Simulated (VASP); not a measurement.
# ReB2 (P6_3/mmc) in VASP: single point with PBEsol

Aim: the single point of ReB2 with PBEsol.

Program: VASP 6.6.1. These are calculated values, not measurements. Logs are shortened: lines on timing, memory, paths and dates and some standing lists are left out, and cuts for length are marked.

## 1. The cell of the first run

The structure is hexagonal, space group P6_3/mmc (No. 194). The conventional cell has a = 2.938 Å, b = 2.938 Å, c = 7.576 Å, α = 90.00°, β = 90.00°, γ = 120.00°. Re (site symmetry -6m2) has 8 B at 2.26 to 2.28 Å and 6 Re at 2.94 Å within 3.0 Å. B (site symmetry 3m) has 3 B at 1.85 Å and 4 Re at 2.26 to 2.28 Å within 2.4 Å.

## 2. Single point, PBEsol

File INCAR:

```
SYSTEM = ReB2
ALGO = Normal
EDIFF = 1E-6
ENCUT = 600
GGA = PS
GGA_COMPAT = .False.
ISIF = 2
ISMEAR = 1
LASPH = .True.
LCHARG = .False.
LREAL = .False.
LWAVE = .False.
NBANDS = 22
NELM = 120
PREC = Accurate
SIGMA = 0.15
```

File KPOINTS:

```
k-points
0
Gamma
  11 11 4
  0 0 0
```

File POSCAR:

```
ReB2
1.0
    2.9381622711      0.0000000000      0.0000000000
   -1.4690811355      2.5445231662      0.0000000000
    0.0000000000      0.0000000000      7.5764060218
Re B
2 4
Direct
    0.3333333333      0.6666666667      0.2500000000
    0.6666666667      0.3333333333      0.7500000000
    0.3333333333      0.6666666667      0.5480000000
    0.6666666667      0.3333333333      0.0480000000
    0.3333333333      0.6666666667      0.9520000000
    0.6666666667      0.3333333333      0.4520000000
```

Potentials or basis: VASP PAW PBE potentials, release 64 (Re, B).

Started as:

```console
> cat potpaw_PBE.64/Re/POTCAR potpaw_PBE.64/B/POTCAR > POTCAR
> mpirun -np 1 vasp_std > vasp.out
```

OUTCAR:

```text
SYSTEM = ReB2
   EDIFF = 1E-6
   ENCUT = 600
   GGA = PS
   ISIF = 2
   ISMEAR = 1
   LASPH = .True.
   LREAL = .False.
   NELM = 120
   PREC = Accurate

 ion  position               nearest neighbor table
   1  0.333  0.667  0.250-   3 2.26   5 2.26   4 2.28   6 2.28   4 2.28   6 2.28   4 2.28   6 2.28

   2  0.667  0.333  0.750-   4 2.26   6 2.26   3 2.28   5 2.28   3 2.28   5 2.28   5 2.28   3 2.28

   3  0.333  0.667  0.548-   6 1.85   6 1.85   6 1.85   1 2.26   2 2.28   2 2.28   2 2.28
   4  0.667  0.333  0.048-   5 1.85   5 1.85   5 1.85   2 2.26   1 2.28   1 2.28   1 2.28
   5  0.333  0.667  0.952-   4 1.85   4 1.85   4 1.85   1 2.26   2 2.28   2 2.28   2 2.28
   6  0.667  0.333  0.452-   3 1.85   3 1.85   3 1.85   2 2.26   1 2.28   1 2.28   1 2.28

  LATTYP: Found a hexagonal cell.
 ALAT       =     2.9381622711
 C/A-ratio  =     2.5786206896

  Lattice vectors:

 A1 = (   2.9381622711,   0.0000000000,   0.0000000000)
 A2 = (  -1.4690811355,   2.5445231662,   0.0000000000)
 A3 = (   0.0000000000,   0.0000000000,   7.5764060218)

Analysis of symmetry for initial positions (statically):
=====================================================================
 Subroutine PRICEL returns:
 Original cell was already a primitive cell.

 Routine SETGRP: Setting up the symmetry group for a
 hexagonal supercell.

 Subroutine GETGRP returns: Found 24 space group operations
 (whereof 12 operations were pure point group operations)
 out of a pool of 24 trial point group operations.

The static configuration has the point symmetry D_3d.
 The point group associated with its full space group is D_6h.

Analysis of symmetry for dynamics (positions and initial velocities):
=====================================================================
 Subroutine PRICEL returns:
 Original cell was already a primitive cell.

 Routine SETGRP: Setting up the symmetry group for a
 hexagonal supercell.

 Subroutine GETGRP returns: Found 24 space group operations
 (whereof 12 operations were pure point group operations)
 out of a pool of 24 trial point group operations.

The dynamic configuration has the point symmetry D_3d.
 The point group associated with its full space group is D_6h.

 Subroutine INISYM returns: Found 24 space group operations
 (whereof 12 operations are pure point group operations),
 and found     1 'primitive' translations

----------------------------------------------------------------------------------------

                                     Primitive cell

  volume of cell :      56.6429

  direct lattice vectors                    reciprocal lattice vectors
     2.938162271  0.000000000  0.000000000     0.340348799  0.196500471  0.000000000
    -1.469081135  2.544523166  0.000000000     0.000000000  0.393000942  0.000000000
     0.000000000  0.000000000  7.576406022     0.000000000  0.000000000  0.131988702

  length of vectors
     2.938162271  2.938162270  7.576406022     0.393000941  0.393000942  0.131988702

  position of ions in fractional coordinates (direct lattice)
     0.333333333  0.666666667  0.250000000
     0.666666667  0.333333333  0.750000000
     0.333333333  0.666666667  0.548000000
     0.666666667  0.333333333  0.048000000
     0.333333333  0.666666667  0.952000000
     0.666666667  0.333333333  0.452000000

  ion indices of the primitive-cell ions
   primitive index   ion index
                 1           1
                 2           2
                 3           3
                 4           4
                 5           5
                 6           6

----------------------------------------------------------------------------------------

 KPOINTS: k-points

Automatic generation of k-mesh.
 Grid dimensions read from file:
 generate k-points for:   11   11    4

 Generating k-lattice:

  Cartesian coordinates                     Fractional coordinates (reciprocal lattice)
     0.030940800  0.017863679  0.000000000     0.090909091  0.000000000  0.000000000
     0.000000000  0.035727358  0.000000000     0.000000000  0.090909091  0.000000000
     0.000000000  0.000000000  0.032997176     0.000000000  0.000000000  0.250000000

  Length of vectors
     0.035727358  0.035727358  0.032997176

  Shift w.r.t. Gamma in fractional coordinates (k-lattice)
     0.000000000  0.000000000  0.000000000

 Subroutine IBZKPT returns following result:
 ===========================================

 Found     48 irreducible k-points:

 Following reciprocal coordinates:
            Coordinates               Weight
  0.000000  0.000000  0.000000      1.000000
  0.090909  0.000000  0.000000      6.000000
  0.181818  0.000000  0.000000      6.000000
  0.272727  0.000000  0.000000      6.000000
  0.363636  0.000000  0.000000      6.000000
  0.454545  0.000000  0.000000      6.000000
[... 16 lines left out ...]
  0.090909  0.090909  0.250000     12.000000
  0.181818  0.090909  0.250000     24.000000
 [... further k-points ...]
   k-points           NKPTS =     48   k-points in BZ     NKDIM =     48   number of bands    NBANDS=     22
   number of dos      NEDOS =    301   number of ions     NIONS =      6
   total plane-waves  NPLWV =  36864
   dimension x,y,z NGX =    24 NGY =   24 NGZ =   64
   dimension x,y,z NGXF=    48 NGYF=   48 NGZF=  128
   ions per type =               2   4
   NGX,Y,Z   is equivalent  to a cutoff of  13.58, 13.58, 14.04 a.u.
   NGXF,Y,Z  is equivalent  to a cutoff of  27.16, 27.16, 28.09 a.u.
 SYSTEM =  ReB2
   PREC   = accura    normal or accurate (medium, high low for compatibility)
   ISTART =      0    job   : 0-new  1-cont  2-samecut
   ICHARG =      2    charge: 1-file 2-atom 10-const
   ISPIN  =      1    spin polarized calculation?
   LNONCOLLINEAR =      F non collinear calculations
   LSORBIT =      F    spin-orbit coupling
   LASPH  =      T    aspherical Exc in radial PAW
   ENCUT  =  600.0 eV  44.10 Ry    6.64 a.u.   5.87  5.87 15.13*2*pi/ulx,y,z
   NELM   =    120;   NELMIN=  2; NELMDL= -5     # of ELM steps
   EDIFF  = 0.1E-05   stopping-criterion for ELM
   LREAL  =      F    real-space projection
   EDIFFG = 0.1E-04   stopping-criterion for IOM
   NSW    =      0    number of steps for IOM
   IBRION =     -1    ionic relax: 0-MD 1-quasi-New 2-CG
   NFREE  =      0    steps in history (QN), initial steepest desc. (CG)
   ISIF   =      2    stress and relaxation
   ISYM   =      2    0-nonsym 1-usesym 2-fastsym
   POTIM  = 0.5000    time-step for ionic-motion
   TEBEG  =    0.0;   TEEND  =   0.0 temperature during run
   PSTRESS=    0.0 pullay stress
   NELECT =      26.0000    total number of electrons
   NUPDOWN=      -1.0000    fix difference up-down
   EMIN   =  10.00;   EMAX   =-10.00  energy-range for DOS
   EFERMI =   0.00;   METHOD = LEGACY
   ISMEAR =     1;   SIGMA  =   0.15  broadening in eV -4-tet -1-fermi 0-gaus
   EFERMI_NEDOS =   21; number of points for ismear=-14 and -15
   IALGO  =     38    algorithm
   IMIX   =      4    mixing-type and parameters
     AMIX     =   0.40;   BMIX     =  1.00
     AMIX_MAG =   1.60;   BMIX_MAG =  1.00
  volume/ion in A,a.u.               =       9.44        63.71
  Fermi-wavevector in a.u.,A,eV,Ry     =   1.262847  2.386435 21.698341  1.594783
  Thomas-Fermi vector in A             =   2.396234
   LORBIT       =      0    0 simple, 1 ext, 2 COOP (PROOUT), +10 PAW based schemes
   GGA     = PS    functional components
   LHFCALC =     F    Hartree Fock is set to
   AEXX    =    0.0000 exact exchange contribution
   IVDW    =     0    specifies the selected vdW correction
   LEPSILON=     F    determine dielectric tensor
   LRPA    =     F    only Hartree local field effects (RPA)
 non-spin polarized calculation
 Methfessel and Paxton  Order N= 1 SIGMA  =   0.15
  energy-cutoff  :      600.00
  volume of cell :       56.64
 maximum number of plane-waves:      1910
 NGX is ok and might be reduce to    24
   NGX = 11   NGY = 11   NGZ = 31

 number of electron      26.0000001 magnetization

 Free energy of the ion-electron system (eV)
  ---------------------------------------------------
  ext. energy  EPLUGINS =         0.00000000
  ---------------------------------------------------
  free energy    TOTEN  =       -57.48168719 eV

  energy without entropy =      -57.47953553  energy(sigma->0) =      -57.48096997

 E-fermi :   7.4349     XC(G=0): -13.0222

 val. band max:        7.3977533898   @ k =   0.2727   0.0000   0.2500
 cond. band min:       7.4657051962   @ k =   0.3636   0.0909   0.2500
 fundamental gap:      0.0679518064
 Fermi energy:         7.4349358560

 k-point     1 :       0.0000    0.0000    0.0000
  band No.  band energies     occupation
      1      -6.3739      2.00000
      2      -4.2846      2.00000
      3      -2.2306      2.00000
      4       0.7992      2.00000
      5       4.0216      2.00000
      6       4.0480      2.00000
[... 14 lines left out ...]
     21      14.1040      0.00000
     22      14.1040      0.00000

 k-point     2 :       0.0909    0.0000    0.0000
  band No.  band energies     occupation
      1      -6.1989      2.00000
      2      -4.1806      2.00000
      3      -1.9771      2.00000
      4       1.0155      2.00000
      5       3.6226      2.00000
      6       3.9150      2.00000
[... 14 lines left out ...]
     21      14.0561      0.00000
     22      14.6051      0.00000

 k-point     3 :       0.1818    0.0000    0.0000
  band No.  band energies     occupation
      1      -5.6898      2.00000
      2      -3.8699      2.00000
      3      -1.2781      2.00000
      4       1.5662      2.00000
      5       2.7151      2.00000
      6       3.2967      2.00000
[... 14 lines left out ...]
     21      13.9440      0.00000
     22      15.9584      0.00000
[... 476 lines left out ...]
 k-point    23 :       0.0909    0.0909    0.2500
  band No.  band energies     occupation
      1      -5.6761      2.00000
      2      -4.4351      2.00000
      3      -0.9022      2.00000
      4       1.0279      2.00000
      5       3.3058      2.00000
      6       3.6650      2.00000
[... 14 lines left out ...]
     21      14.5025      0.00000
     22      15.5231      0.00000

 k-point    24 :       0.1818    0.0909    0.2500
  band No.  band energies     occupation
      1      -5.0350      2.00000
      2      -3.9339      2.00000
      3      -0.1786      2.00000
      4       1.4090      2.00000
      5       2.7531      2.00000
      6       2.8792      2.00000
[... 14 lines left out ...]
     21      14.8481      0.00000
     22      16.1635      0.00000

 [... further k-points ...]

------------------------ aborting loop because EDIFF is reached ----------------------------------------

  FORCE on cell =-STRESS in cart. coord.  units (eV):
  Direction    XX          YY          ZZ          XY          YZ          ZX
  --------------------------------------------------------------------------------------
  -------------------------------------------------------------------------------------
  Total       -4.7347656     -4.7347656     -6.2669418     -0.0000000      0.0000000      0.0000000
  in kB     -133.9256111   -133.9256110   -177.2641117     -0.0000000      0.0000000      0.0000000
  external PRESSURE =    -148.3717780 kB  Pullay stress =       0.0000000 kB

 VOLUME and BASIS-vectors are now :
 -----------------------------------------------------------------------------
  energy-cutoff  :      600.00
  volume of cell :       56.64
      direct lattice vectors                 reciprocal lattice vectors
     2.938162271  0.000000000  0.000000000     0.340348799  0.196500471  0.000000000
    -1.469081135  2.544523166  0.000000000     0.000000000  0.393000942  0.000000000
     0.000000000  0.000000000  7.576406022     0.000000000  0.000000000  0.131988702

 POSITION                                       TOTAL-FORCE (eV/Angst)
 -----------------------------------------------------------------------------------
     -0.00000      1.69635      1.89410        -0.000000     -0.000000      0.000000
      1.46908      0.84817      5.68230         0.000000      0.000000      0.000000
     -0.00000      1.69635      4.15187         0.000000      0.000000      0.026635
      1.46908      0.84817      0.36367         0.000000     -0.000000      0.026635
     -0.00000      1.69635      7.21274        -0.000000      0.000000     -0.026635
      1.46908      0.84817      3.42454        -0.000000     -0.000000     -0.026635
 -----------------------------------------------------------------------------------
    total drift:                                0.000000     -0.000000      0.000000

  FREE ENERGIE OF THE ION-ELECTRON SYSTEM (eV)
  ---------------------------------------------------
  free  energy   TOTEN  =       -57.4816871912 eV

  energy  without entropy=      -57.4795355271  energy(sigma->0) =      -57.48096997
```

Wall time 85 s (1 thread of Intel Xeon 8481C, shared host); peak memory 0.22 GiB.

What came out:

| Property | Result |
| --- | --- |
| Free energy | -57.4817 eV |
| Pressure | -14.8 GPa |
| Largest force | 0.027 eV/Å |
| Band gap on the k mesh | zero (bands 13 and 14 overlap by 2.71 eV) |

Forces in eV/Å, atoms in the order of the input:
```
Re   0.000  0.000  0.000
Re   0.000  0.000  0.000
B    0.000  0.000  0.027
B    0.000  0.000  0.027
B    0.000  0.000 -0.027
B    0.000  0.000 -0.027
```

Caveat: the cell stands under tension; the PAW data sets were made with another functional, which shifts forces and pressure a little; spin-orbit coupling is left out, which moves the levels of the heavy elements.

The gap in the log of VASP goes by the Fermi energy; the results here count the filled bands.